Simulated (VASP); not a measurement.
# CsCu2I3 (Cmcm) in VASP: single point with LDA

Aim: the single point of CsCu2I3 with LDA.

All numbers are computed with VASP 6.6.1; they aren't measurements. Logs are shortened: lines on timing, memory, paths and dates and some standing lists are left out, and cuts for length are marked.

### Step 1. The cell of the first run

It takes space group Cmcm (No. 63, orthorhombic). Conventional cell: a = 10.548 Å, b = 13.172 Å, c = 6.097 Å, α = 90.00°, β = 90.00°, γ = 90.00°. Within 5.1 Å of Cs (site symmetry m2m) lie 10 I at 3.88 to 4.47 Å and 8 Cu at 4.60 to 4.84 Å. Cu (site symmetry 2) has 4 I at 2.60 to 2.70 Å and 3 Cu at 3.05 to 3.14 Å within 3.4 Å. Within 3.6 Å of I (site symmetry m2m) lie 4 Cu at 2.70 Å. I (site symmetry m) has 2 Cu at 2.60 Å within 3.4 Å.

### Step 2. Single point, LDA

The input, INCAR:

```
SYSTEM = CsCu2I3
ALGO = Normal
EDIFF = 1E-7
ENCUT = 520
GGA = CA
ISIF = 2
ISMEAR = 0
LASPH = .TRUE.
LCHARG = .FALSE.
LREAL = .FALSE.
LUSENCCL = .FALSE.
LWAVE = .FALSE.
NBANDS = 64
NELM = 80
PREC = Accurate
SIGMA = 0.01
```

The input, KPOINTS:

```
k-points
0
G
  2 2 2
  0 0 0
```

The input, POSCAR:

```
CsCu2I3
1.0
    5.2739500000     -6.5862500000      0.0000000000
    5.2739500000      6.5862500000      0.0000000000
    0.0000000000      0.0000000000      6.0971800000
Cs Cu I
2 4 6
Direct
    0.3278000000      0.6722000000      0.2500000000
    0.6722000000      0.3278000000      0.7500000000
    0.8510000000      0.8510000000      0.0000000000
    0.1490000000      0.1490000000      0.5000000000
    0.1490000000      0.1490000000      0.0000000000
    0.8510000000      0.8510000000      0.5000000000
    0.8796000000      0.1204000000      0.2500000000
    0.1204000000      0.8796000000      0.7500000000
    0.8360000000      0.5980000000      0.2500000000
    0.1640000000      0.4020000000      0.7500000000
    0.5980000000      0.8360000000      0.7500000000
    0.4020000000      0.1640000000      0.2500000000
```

Potentials or basis: VASP PAW LDA potentials, release 64 (Cs_sv, Cu, I).

Run with:

```console
$ cat potpaw_LDA.64/Cs_sv/POTCAR potpaw_LDA.64/Cu/POTCAR potpaw_LDA.64/I/POTCAR > POTCAR
$ mpirun -np 1 vasp_std > vasp.out
```

OUTCAR:

```text
SYSTEM = CsCu2I3
   EDIFF = 1E-7
   ENCUT = 520
   GGA = CA
   ISIF = 2
   ISMEAR = 0
   LASPH = .TRUE.
   LREAL = .FALSE.
   NELM = 80
   PREC = Accurate

 ion  position               nearest neighbor table
   1  0.328  0.672  0.250-
   2  0.672  0.328  0.750-
   3  0.851  0.851  0.000-   9 2.60  11 2.60   7 2.70   8 2.70
   4  0.149  0.149  0.500-  10 2.60  12 2.60   7 2.70   8 2.70
   5  0.149  0.149  0.000-  10 2.60  12 2.60   7 2.70   8 2.70
   6  0.851  0.851  0.500-   9 2.60  11 2.60   7 2.70   8 2.70
   7  0.880  0.120  0.250-   3 2.70   4 2.70   5 2.70   6 2.70
   8  0.120  0.880  0.750-   3 2.70   4 2.70   5 2.70   6 2.70
   9  0.836  0.598  0.250-   3 2.60   6 2.60
  10  0.164  0.402  0.750-   4 2.60   5 2.60
  11  0.598  0.836  0.750-   3 2.60   6 2.60
  12  0.402  0.164  0.250-   4 2.60   5 2.60

  LATTYP: Found a base centered orthorhombic cell.
 ALAT       =    10.5479000000
 B/A-ratio  =     1.2488267807
 C/A-ratio  =     0.5780468150

  Lattice vectors:

 A1 = (   5.2739500000,  -6.5862500000,   0.0000000000)
 A2 = (   5.2739500000,   6.5862500000,   0.0000000000)
 A3 = (   0.0000000000,   0.0000000000,   6.0971800000)

Analysis of symmetry for initial positions (statically):
=====================================================================
 Subroutine PRICEL returns:
 Original cell was already a primitive cell.

 Routine SETGRP: Setting up the symmetry group for a
 base centered orthorhombic supercell.

 Subroutine GETGRP returns: Found  8 space group operations
 (whereof  4 operations were pure point group operations)
 out of a pool of  8 trial point group operations.

The static configuration has the point symmetry C_2h.
 The point group associated with its full space group is D_2h.

Analysis of symmetry for dynamics (positions and initial velocities):
=====================================================================
 Subroutine PRICEL returns:
 Original cell was already a primitive cell.

 Routine SETGRP: Setting up the symmetry group for a
 base centered orthorhombic supercell.

 Subroutine GETGRP returns: Found  8 space group operations
 (whereof  4 operations were pure point group operations)
 out of a pool of  8 trial point group operations.

The dynamic configuration has the point symmetry C_2h.
 The point group associated with its full space group is D_2h.

 Subroutine INISYM returns: Found  8 space group operations
 (whereof  4 operations are pure point group operations),
 and found     1 'primitive' translations

----------------------------------------------------------------------------------------

                                     Primitive cell

  volume of cell :     423.5778

  direct lattice vectors                    reciprocal lattice vectors
     5.273950000 -6.586250000  0.000000000     0.094805601 -0.075915734  0.000000000
     5.273950000  6.586250000  0.000000000     0.094805601  0.075915734 -0.000000000
     0.000000000  0.000000000  6.097180000    -0.000000000  0.000000000  0.164010247

  length of vectors
     8.437608528  8.437608528  6.097180000     0.121454932  0.121454932  0.164010247

  position of ions in fractional coordinates (direct lattice)
     0.327800000  0.672200000  0.250000000
     0.672200000  0.327800000  0.750000000
     0.851000000  0.851000000  0.000000000
     0.149000000  0.149000000  0.500000000
     0.149000000  0.149000000  0.000000000
     0.851000000  0.851000000  0.500000000
     0.879600000  0.120400000  0.250000000
     0.120400000  0.879600000  0.750000000
     0.836000000  0.598000000  0.250000000
     0.164000000  0.402000000  0.750000000
     0.598000000  0.836000000  0.750000000
     0.402000000  0.164000000  0.250000000

  ion indices of the primitive-cell ions
   primitive index   ion index
                 1           1
                 2           2
                 3           3
                 4           4
                 5           5
                 6           6
                 7           7
                 8           8
                 9           9
                10          10
                11          11
                12          12

----------------------------------------------------------------------------------------

 KPOINTS: k-points

Automatic generation of k-mesh.
 Grid dimensions read from file:
 generate k-points for:    2    2    2

 Generating k-lattice:

  Cartesian coordinates                     Fractional coordinates (reciprocal lattice)
     0.047402801 -0.037957867  0.000000000     0.500000000 -0.000000000  0.000000000
     0.047402801  0.037957867 -0.000000000    -0.000000000  0.500000000  0.000000000
    -0.000000000  0.000000000  0.082005124     0.000000000  0.000000000  0.500000000

  Length of vectors
     0.060727466  0.060727466  0.082005124

  Shift w.r.t. Gamma in fractional coordinates (k-lattice)
     0.000000000  0.000000000  0.000000000

 Subroutine IBZKPT returns following result:
 ===========================================

 Found      6 irreducible k-points:

 Following reciprocal coordinates:
            Coordinates               Weight
  0.000000  0.000000  0.000000      1.000000
  0.500000  0.000000  0.000000      2.000000
  0.500000  0.500000  0.000000      1.000000
  0.000000  0.000000  0.500000      1.000000
  0.500000  0.000000  0.500000      2.000000
  0.500000  0.500000  0.500000      1.000000
   k-points           NKPTS =      6   k-points in BZ     NKDIM =      6   number of bands    NBANDS=     64
   number of dos      NEDOS =    301   number of ions     NIONS =     12
   total plane-waves  NPLWV = 196608
   dimension x,y,z NGX =    64 NGY =   64 NGZ =   48
   dimension x,y,z NGXF=   128 NGYF=  128 NGZF=   96
   ions per type =               2   4   6
   NGX,Y,Z   is equivalent  to a cutoff of  12.61, 12.61, 13.09 a.u.
   NGXF,Y,Z  is equivalent  to a cutoff of  25.22, 25.22, 26.18 a.u.
 SYSTEM =  CsCu2I3
   PREC   = accura    normal or accurate (medium, high low for compatibility)
   ISTART =      0    job   : 0-new  1-cont  2-samecut
   ICHARG =      2    charge: 1-file 2-atom 10-const
   ISPIN  =      1    spin polarized calculation?
   LNONCOLLINEAR =      F non collinear calculations
   LSORBIT =      F    spin-orbit coupling
   LASPH  =      T    aspherical Exc in radial PAW
   ENCUT  =  520.0 eV  38.22 Ry    6.18 a.u.  15.69 15.69 11.34*2*pi/ulx,y,z
   NELM   =     80;   NELMIN=  2; NELMDL= -5     # of ELM steps
   EDIFF  = 0.1E-06   stopping-criterion for ELM
   LREAL  =      F    real-space projection
   EDIFFG = 0.1E-05   stopping-criterion for IOM
   NSW    =      0    number of steps for IOM
   IBRION =     -1    ionic relax: 0-MD 1-quasi-New 2-CG
   NFREE  =      0    steps in history (QN), initial steepest desc. (CG)
   ISIF   =      2    stress and relaxation
   ISYM   =      2    0-nonsym 1-usesym 2-fastsym
   POTIM  = 0.5000    time-step for ionic-motion
   TEBEG  =    0.0;   TEEND  =   0.0 temperature during run
   PSTRESS=    0.0 pullay stress
   NELECT =     104.0000    total number of electrons
   NUPDOWN=      -1.0000    fix difference up-down
   EMIN   =  10.00;   EMAX   =-10.00  energy-range for DOS
   EFERMI =   0.00;   METHOD = LEGACY
   ISMEAR =     0;   SIGMA  =   0.01  broadening in eV -4-tet -1-fermi 0-gaus
   EFERMI_NEDOS =   21; number of points for ismear=-14 and -15
   IALGO  =     38    algorithm
   IMIX   =      4    mixing-type and parameters
     AMIX     =   0.40;   BMIX     =  1.00
     AMIX_MAG =   1.60;   BMIX_MAG =  1.00
  volume/ion in A,a.u.               =      35.30       238.20
  Fermi-wavevector in a.u.,A,eV,Ry     =   1.025120  1.937197 14.297979  1.050872
  Thomas-Fermi vector in A             =   2.158944
   LORBIT       =      0    0 simple, 1 ext, 2 COOP (PROOUT), +10 PAW based schemes
   GGA     = CA    functional components
   LHFCALC =     F    Hartree Fock is set to
   AEXX    =    0.0000 exact exchange contribution
   IVDW    =     0    specifies the selected vdW correction
   LEPSILON=     F    determine dielectric tensor
   LRPA    =     F    only Hartree local field effects (RPA)
 non-spin polarized calculation
 Gauss-broadening in eV      SIGMA  =   0.01
  energy-cutoff  :      520.00
  volume of cell :      423.58
 maximum number of plane-waves:     11426
 NGX is ok and might be reduce to    64
   NGX = 31   NGY = 31   NGZ = 23

 number of electron     103.9999923 magnetization

 Free energy of the ion-electron system (eV)
  ---------------------------------------------------
  ext. energy  EPLUGINS =         0.00000000
  ---------------------------------------------------
  free energy    TOTEN  =       -39.88697787 eV

  energy without entropy =      -39.88697787  energy(sigma->0) =      -39.88697787

 E-fermi :   2.8795     XC(G=0):  -8.6066

 val. band max:        2.7938733235   @ k =   0.0000   0.0000   0.0000
 cond. band min:       4.6055439940   @ k =   0.0000   0.0000   0.0000
 fundamental gap:      1.8116706706
 Fermi energy:         2.8795217207

 k-point     1 :       0.0000    0.0000    0.0000
  band No.  band energies     occupation
      1     -18.7268      2.00000
      2     -18.7231      2.00000
      3     -10.5041      2.00000
      4     -10.1341      2.00000
      5      -9.7881      2.00000
      6      -9.7186      2.00000
[... 56 lines left out ...]
     63       7.4395      0.00000
     64       7.4605      0.00000

 k-point     2 :       0.5000    0.0000    0.0000
  band No.  band energies     occupation
      1     -18.7262      2.00000
      2     -18.7237      2.00000
      3     -10.4694      2.00000
      4     -10.1539      2.00000
      5      -9.8450      2.00000
      6      -9.7232      2.00000
[... 257 lines left out ...]
     63       7.7816      0.00000
     64       7.7816      0.00000

 k-point     6 :       0.5000    0.5000    0.5000
  band No.  band energies     occupation
      1     -18.7237      2.00000
      2     -18.7237      2.00000
      3     -10.2572      2.00000
      4     -10.2572      2.00000
      5      -9.7704      2.00000
      6      -9.7704      2.00000
[... 56 lines left out ...]
     63       7.9640      0.00000
     64       7.9834      0.00000

------------------------ aborting loop because EDIFF is reached ----------------------------------------

  FORCE on cell =-STRESS in cart. coord.  units (eV):
  Direction    XX          YY          ZZ          XY          YZ          ZX
  --------------------------------------------------------------------------------------
  -------------------------------------------------------------------------------------
  Total       -6.8446594     -6.1136328     -8.1273498      0.0000000     -0.0000000      0.0000000
  in kB      -25.8898297    -23.1247316    -30.7415884      0.0000000     -0.0000000      0.0000000
  external PRESSURE =     -26.5853832 kB  Pullay stress =       0.0000000 kB

 VOLUME and BASIS-vectors are now :
 -----------------------------------------------------------------------------
  energy-cutoff  :      520.00
  volume of cell :      423.58
      direct lattice vectors                 reciprocal lattice vectors
     5.273950000 -6.586250000  0.000000000     0.094805601 -0.075915734  0.000000000
     5.273950000  6.586250000  0.000000000     0.094805601  0.075915734 -0.000000000
     0.000000000  0.000000000  6.097180000    -0.000000000  0.000000000  0.164010247

 POSITION                                       TOTAL-FORCE (eV/Angst)
 -----------------------------------------------------------------------------------
      5.27395      2.26830      1.52429         0.000000      0.034669     -0.000000
      5.27395     -2.26830      4.57288         0.000000     -0.034669      0.000000
      8.97626      0.00000      0.00000         0.100144      0.000000      0.000000
      1.57164      0.00000      3.04859        -0.100144      0.000000      0.000000
      1.57164      0.00000      0.00000        -0.100144      0.000000     -0.000000
      8.97626      0.00000      3.04859         0.100144      0.000000     -0.000000
      5.27395     -5.00028      1.52429         0.000000     -0.582489      0.000000
      5.27395      5.00028      4.57288         0.000000      0.582489     -0.000000
      7.56284     -1.56753      1.52429         0.281344      0.261916      0.000000
      2.98506      1.56753      4.57288        -0.281344     -0.261916     -0.000000
      7.56284      1.56753      4.57288         0.281344     -0.261916     -0.000000
      2.98506     -1.56753      1.52429        -0.281344      0.261916      0.000000
 -----------------------------------------------------------------------------------
    total drift:                                0.000000      0.000000      0.000000

  FREE ENERGIE OF THE ION-ELECTRON SYSTEM (eV)
  ---------------------------------------------------
  free  energy   TOTEN  =       -39.8869778663 eV

  energy  without entropy=      -39.8869778663  energy(sigma->0) =      -39.88697787
```

Wall time 36 s (1 × NVIDIA H100 80GB with 1 thread of AMD EPYC 7R13 (Zen 3), shared host); peak memory 1.5 GiB.

Results:

- Free energy: -39.8870 eV
- Pressure: -2.7 GPa
- Largest force: 0.582 eV/Å
- Band gap on the k mesh: 1.81 eV

Forces in eV/Å, atoms in the order of the input:
```
Cs   0.000  0.035  0.000
Cs   0.000 -0.035  0.000
Cu   0.100  0.000  0.000
Cu  -0.100  0.000  0.000
Cu  -0.100  0.000  0.000
Cu   0.100  0.000  0.000
I    0.000 -0.582  0.000
I    0.000  0.582  0.000
I    0.281  0.262  0.000
I   -0.281 -0.262  0.000
I    0.281 -0.262  0.000
I   -0.281  0.262  0.000
```

Stress tensor (GPa, compression positive):
```
-2.59  0.00  0.00
 0.00 -2.31  0.00
 0.00  0.00 -3.07
```

Levels at points of the mesh, in eV from the valence-band top:
| k point | band 49 | band 50 | band 51 | band 52 | band 53 | band 54 | band 55 | band 56 |
| --- | --- | --- | --- | --- | --- | --- | --- | --- |
| (0.00, 0.00, 0.00) | -0.68 | -0.20 | -0.19 | 0.00 | 1.81 | 2.90 | 2.99 | 3.00 |
| (0.50, 0.00, 0.00) | -0.67 | -0.50 | -0.26 | -0.12 | 2.88 | 3.14 | 3.22 | 3.25 |
| (0.50, 0.50, 0.00) | -0.76 | -0.74 | -0.26 | -0.22 | 3.04 | 3.27 | 3.42 | 3.53 |
| (0.00, 0.00, 0.50) | -0.42 | -0.42 | -0.38 | -0.38 | 2.58 | 2.58 | 2.85 | 2.85 |
| (0.50, 0.00, 0.50) | -0.43 | -0.43 | -0.39 | -0.39 | 3.02 | 3.02 | 3.47 | 3.47 |
| (0.50, 0.50, 0.50) | -0.47 | -0.47 | -0.34 | -0.34 | 3.66 | 3.66 | 3.85 | 3.85 |

Caveat: the k points lie up to 0.52 Å⁻¹ apart; spin-orbit coupling is left out, which moves the levels of the heavy elements.
